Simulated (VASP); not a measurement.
# CaO (Lime) (R-3m) in VASP: vibrations by perturbation theory with PBE

Aim: the vibrations by perturbation theory of CaO (Lime) with PBE.

Everything below comes from runs of VASP 6.6.1. Logs are shortened: lines on timing, memory, paths and dates and some standing lists are left out, and cuts for length are marked.

## 1. The cell of the first run

It takes space group R-3m (No. 166, trigonal). The conventional cell has a = 3.553 Å, b = 3.553 Å, c = 8.188 Å, α = 90.00°, β = 90.00°, γ = 120.00°. O (site symmetry -3m) has 6 Ca at 2.46 Å within 3.3 Å. Ca (site symmetry -3m) has 6 O at 2.46 Å within 3.3 Å.

## 2. Vibrations by perturbation theory, PBE (zone-centre modes at biaxial strain +4.0 %)

INCAR

```
SYSTEM = CaO
PREC     = Accurate       ! precision mode
ENCUT    = 520            ! plane-wave cutoff, eV
EDIFF    = 1E-8           ! SCF threshold, eV
ISMEAR   = 0              ! smearing method
SIGMA    = 0.01           ! smearing width, eV
LREAL    = .FALSE.        ! projectors in reciprocal space
LASPH    = .TRUE.         ! aspherical terms in the spheres
NELM     = 100            ! most SCF steps
ALGO     = Normal         ! electronic algorithm
ISIF     = 2              ! what is computed and relaxed
LWAVE    = .FALSE.        ! write WAVECAR
LCHARG   = .FALSE.        ! write CHGCAR
GGA      = PE             ! functional
IBRION   = 8              ! ionic algorithm
NSW      = 1              ! ionic steps
LEPSILON = .TRUE.         ! dielectric tensor by DFPT
```

KPOINTS

```
Automatic mesh
0
G
  8 8 8
  0 0 0
```

POSCAR

```
CaO
1.0
   -0.0989478970      2.4130707302      2.4130707302
    2.4130707302     -0.0989478970      2.4130707302
    2.4130707302      2.4130707302     -0.0989478970
O Ca
1 1
Direct
    0.5000000000      0.5000000000      0.5000000000
    0.0000000000      0.0000000000      0.0000000000
```

Potentials or basis: VASP PAW PBE potentials, release 64 (O, Ca_sv).

On the command line:

```sh
cat potpaw_PBE.64/O/POTCAR potpaw_PBE.64/Ca_sv/POTCAR > POTCAR
mpirun -np 1 vasp_std > vasp.out
```

OUTCAR:

```text
SYSTEM = CaO
   PREC = Accurate
   ENCUT = 520
   EDIFF = 1E-8
   ISMEAR = 0
   LREAL = .FALSE.
   LASPH = .TRUE.
   NELM = 100
   ISIF = 2
   GGA = PE
   IBRION = 8
   NSW = 1
   LEPSILON = .TRUE.

 ion  position               nearest neighbor table
   1  0.500  0.500  0.500-   2 2.46   2 2.46   2 2.46   2 2.46   2 2.46   2 2.46
   2  0.000  0.000  0.000-   1 2.46   1 2.46   1 2.46   1 2.46   1 2.46   1 2.46

  LATTYP: Found a trigonal (rhomboedric) cell.
 ALAT       =     3.4140315441
 COS(alpha) =     0.4586094735

  Lattice vectors:

 A1 = (  -0.0989478970,   2.4130707302,   2.4130707302)
 A2 = (   2.4130707302,  -0.0989478970,   2.4130707302)
 A3 = (   2.4130707302,   2.4130707302,  -0.0989478970)

Analysis of symmetry for initial positions (statically):
=====================================================================
 Subroutine PRICEL returns:
 Original cell was already a primitive cell.

 Routine SETGRP: Setting up the symmetry group for a
 trigonal (rhombohedral) supercell.

 Subroutine GETGRP returns: Found 12 space group operations
 (whereof 12 operations were pure point group operations)
 out of a pool of 12 trial point group operations.

The static configuration has the point symmetry D_3d.

Analysis of symmetry for dynamics (positions and initial velocities):
=====================================================================
 Subroutine PRICEL returns:
 Original cell was already a primitive cell.

 Routine SETGRP: Setting up the symmetry group for a
 trigonal (rhombohedral) supercell.

 Subroutine GETGRP returns: Found 12 space group operations
 (whereof 12 operations were pure point group operations)
 out of a pool of 12 trial point group operations.

The dynamic configuration has the point symmetry D_3d.

 Subroutine INISYM returns: Found 12 space group operations
 (whereof 12 operations are pure point group operations),
 and found     1 'primitive' translations

----------------------------------------------------------------------------------------

                                     Primitive cell

  volume of cell :      29.8297

  direct lattice vectors                    reciprocal lattice vectors
    -0.098947897  2.413070730  2.413070730    -0.194876812  0.203209408  0.203209408
     2.413070730 -0.098947897  2.413070730     0.203209408 -0.194876812  0.203209408
     2.413070730  2.413070730 -0.098947897     0.203209408  0.203209408 -0.194876812

  length of vectors
     3.414031544  3.414031544  3.414031544     0.347224854  0.347224854  0.347224854

  position of ions in fractional coordinates (direct lattice)
     0.500000000  0.500000000  0.500000000
     0.000000000  0.000000000  0.000000000

  ion indices of the primitive-cell ions
   primitive index   ion index
                 1           1
                 2           2

----------------------------------------------------------------------------------------

 KPOINTS: Automatic mesh

Automatic generation of k-mesh.
 Grid dimensions read from file:
 generate k-points for:    8    8    8

 Generating k-lattice:

  Cartesian coordinates                     Fractional coordinates (reciprocal lattice)
    -0.024359602  0.025401176  0.025401176     0.125000000  0.000000000  0.000000000
     0.025401176 -0.024359602  0.025401176     0.000000000  0.125000000  0.000000000
     0.025401176  0.025401176 -0.024359602     0.000000000  0.000000000  0.125000000

  Length of vectors
     0.043403107  0.043403107  0.043403107

  Shift w.r.t. Gamma in fractional coordinates (k-lattice)
     0.000000000  0.000000000  0.000000000

 Subroutine IBZKPT returns following result:
[... 479 lines left out ...]
 -----------------------------------------------------------------------------------
      2.36360      2.36360      2.36360        -0.000000      0.000000     -0.000000
      0.00000      0.00000      0.00000         0.000000     -0.000000      0.000000
 -----------------------------------------------------------------------------------
    total drift:                                0.000000      0.000000      0.000000

  FREE ENERGIE OF THE ION-ELECTRON SYSTEM (eV)
  ---------------------------------------------------
  free  energy   TOTEN  =       -12.7519442654 eV

  energy  without entropy=      -12.7519442654  energy(sigma->0) =      -12.75194427

 HEAD OF MICROSCOPIC STATIC DIELECTRIC TENSOR (INDEPENDENT PARTICLE, excluding Hartree and local field effects)
 ------------------------------------------------------
           3.911586    -0.036220    -0.036220
          -0.036220     3.911586    -0.036220
          -0.036220    -0.036220     3.911586
 ------------------------------------------------------

 Free energy of the ion-electron system (eV)
  ---------------------------------------------------
  ---------------------------------------------------
  free energy    TOTEN  =        -0.25357338 eV

  energy without entropy =       -0.25357338

------------------------ aborting loop because EDIFF is reached ----------------------------------------

--------------------------------------- Ionic step        2  -------------------------------------------

------------------------ aborting loop because EDIFF is reached ----------------------------------------

--------------------------------------- Ionic step        3  -------------------------------------------

------------------------ aborting loop because EDIFF is reached ----------------------------------------

 PIEZOELECTRIC TENSOR FIELD DIRECTION 3  (e Angst)
 -----------------------------------------------------------------------------
    -0.00039 -0.00001 -0.00022           (  0.00002  0.00000 -0.00000)
    -0.00001 -0.00039 -0.00022           (  0.00000  0.00002 -0.00000)
    -0.00021 -0.00021  0.00175           ( -0.00000 -0.00000 -0.00000)

 PIEZOELECTRIC TENSOR FIELD DIRECTION 3  (C/m^2)
 -----------------------------------------------------------------------------
    -0.00021 -0.00001 -0.00012
    -0.00001 -0.00021 -0.00012
    -0.00012 -0.00012  0.00094

--------------------------------------- Ionic step        4  -------------------------------------------

------------------------ aborting loop because EDIFF is reached ----------------------------------------

[... ionic steps 5 to 6 ...]

--------------------------------------- Ionic step        7  -------------------------------------------

 Free energy of the ion-electron system (eV)
  ---------------------------------------------------
  ---------------------------------------------------
  free energy    TOTEN  =        -0.39818572 eV

  energy without entropy =       -0.39818572

------------------------ aborting loop because EDIFF is reached ----------------------------------------

 INTERNAL STRAIN TENSOR  FOR ION    2  DIRECTION 1   (eV/Angst):
 -----------------------------------------------------------------------------
    -0.01351  0.00674  0.00674
     0.00665  0.00825 -0.00202
     0.00665 -0.00202  0.00825

 MACROSCOPIC STATIC DIELECTRIC TENSOR (including local field effects in DFT)
 ------------------------------------------------------
           3.789362    -0.035639    -0.035639
          -0.035639     3.789362    -0.035639
          -0.035639    -0.035639     3.789362
 ------------------------------------------------------

 PIEZOELECTRIC TENSOR (including local field effects)  for field in x, y, z        (e  Angst)
          XX          YY          ZZ          XY          YZ          ZX
  --------------------------------------------------------------------------------
  x     0.00000     0.00000     0.00000     0.00000     0.00000     0.00000
  y     0.00000     0.00000     0.00000     0.00000     0.00000     0.00000
  z     0.00000     0.00000     0.00000     0.00000     0.00000     0.00000

 PIEZOELECTRIC TENSOR (including local field effects)  for field in x, y, z        (C/m^2)
          XX          YY          ZZ          XY          YZ          ZX
  --------------------------------------------------------------------------------
  x     0.00000     0.00000     0.00000     0.00000     0.00000     0.00000
  y     0.00000     0.00000     0.00000     0.00000     0.00000     0.00000
  z     0.00000     0.00000     0.00000     0.00000     0.00000     0.00000

 BORN EFFECTIVE CHARGES (including local field effects) (in |e|, cummulative output)
 ---------------------------------------------------------------------------------
 ion    1
    1    -2.34168     0.03009     0.03009
    2     0.03009    -2.34168     0.03009
    3     0.03009     0.03009    -2.34168
 ion    2
    1     2.34168    -0.03009    -0.03009
    2    -0.03009     2.34168    -0.03009
    3    -0.03009    -0.03009     2.34168

 INTERNAL STRAIN TENSOR FOR ION    2 for displacements in x,y,z  (eV/Angst):
          X           Y           Z          XY          YZ          ZX
  --------------------------------------------------------------------------------
  x     0.00000     0.00000     0.00000     0.00000     0.00000     0.00000
  y     0.00000     0.00000     0.00000     0.00000     0.00000     0.00000
  z     0.00000     0.00000     0.00000     0.00000     0.00000     0.00000

 SECOND DERIVATIVES (NOT SYMMETRIZED)
 ------------------------------------
               1X          1Y          1Z          2X          2Y          2Z
  1X    -1.980556    0.002751    0.002751    1.980556   -0.002751   -0.002751
  1Y     0.002751   -1.980556    0.002751   -0.002751    1.980556   -0.002751
  1Z     0.002751    0.002751   -1.980556   -0.002751   -0.002751    1.980556
  2X     1.993820    0.001184    0.001184   -1.993820   -0.001184   -0.001184
  2Y     0.001184    1.993820    0.001184   -0.001184   -1.993820   -0.001184
  2Z     0.001184    0.001184    1.993820   -0.001184   -0.001184   -1.993820

 Eigenvectors and eigenvalues of the dynamical matrix
 ----------------------------------------------------

   1 f  =    6.515091 THz    40.935526 2PiTHz  217.320052 cm-1    26.944240 meV
             X         Y         Z           dx          dy          dz
      2.363597  2.363597  2.363597    -0.296503   -0.391125    0.687628
      0.000000  0.000000  0.000000     0.187783    0.247709   -0.435492
[... 21 lines left out ...]
   6 f/i=    0.015673 THz     0.098479 2PiTHz    0.522807 cm-1     0.064820 meV
             X         Y         Z           dx          dy          dz
      2.363597  2.363597  2.363597    -0.309567   -0.309567   -0.309567
      0.000000  0.000000  0.000000    -0.487342   -0.487342   -0.487342

--------------------------------------------------------------------------------------------------------

 MACROSCOPIC STATIC DIELECTRIC TENSOR IONIC CONTRIBUTION
 ------------------------------------------------------
          16.744231    -0.421077    -0.421077
          -0.421077    16.744231    -0.421077
          -0.421077    -0.421077    16.744231
 ------------------------------------------------------

 ELASTIC MODULI CONTR FROM IONIC RELAXATION (kBar)
 Direction    XX          YY          ZZ          XY          YZ          ZX
 --------------------------------------------------------------------------------
 XX           0.0000      0.0000      0.0000      0.0000      0.0000      0.0000
 YY           0.0000      0.0000      0.0000      0.0000      0.0000      0.0000
 ZZ           0.0000      0.0000      0.0000      0.0000      0.0000      0.0000
 XY           0.0000      0.0000      0.0000      0.0000      0.0000      0.0000
 YZ           0.0000      0.0000      0.0000      0.0000      0.0000      0.0000
 ZX           0.0000      0.0000      0.0000      0.0000      0.0000      0.0000
 --------------------------------------------------------------------------------

 PIEZOELECTRIC TENSOR IONIC CONTR  for field in x, y, z        (C/m^2)
          XX          YY          ZZ          XY          YZ          ZX
  --------------------------------------------------------------------------------
  x     0.00000     0.00000     0.00000     0.00000     0.00000     0.00000
  y     0.00000     0.00000     0.00000     0.00000     0.00000     0.00000
  z     0.00000     0.00000     0.00000     0.00000     0.00000     0.00000
```

Run time: 16 min. Hardware: 1 thread of Intel Xeon 6975P-C (Granite Rapids), shared host; peak memory 0.3 GiB.

Results:

```
Electronic dielectric tensor (diagonal)                 : 3.79
Born charges (mean of the diagonal)                     : O -2.34; Ca +2.34 e
Highest phonon frequency at Γ, LO-TO splitting left out : 217 cm⁻¹
```

Phonon frequencies in cm⁻¹ (negative: imaginary):
```tsv
q point	frequencies
(0.000, 0.000, 0.000)	-1 0 0 217 217 217
```

Electronic dielectric tensor:
```
 3.79 -0.04 -0.04
-0.04  3.79 -0.04
-0.04 -0.04  3.79
```

Born effective charge tensors (e):
atom 1, O
```
-2.34  0.03  0.03
 0.03 -2.34  0.03
 0.03  0.03 -2.34
```
atom 2, Ca
```
 2.34 -0.03 -0.03
-0.03  2.34 -0.03
-0.03 -0.03  2.34
```

Caveat: the cell differs from its parent crystal (zone-centre modes at biaxial strain +4.0 %); the cell wasn't relaxed at this level first, which shifts response properties.
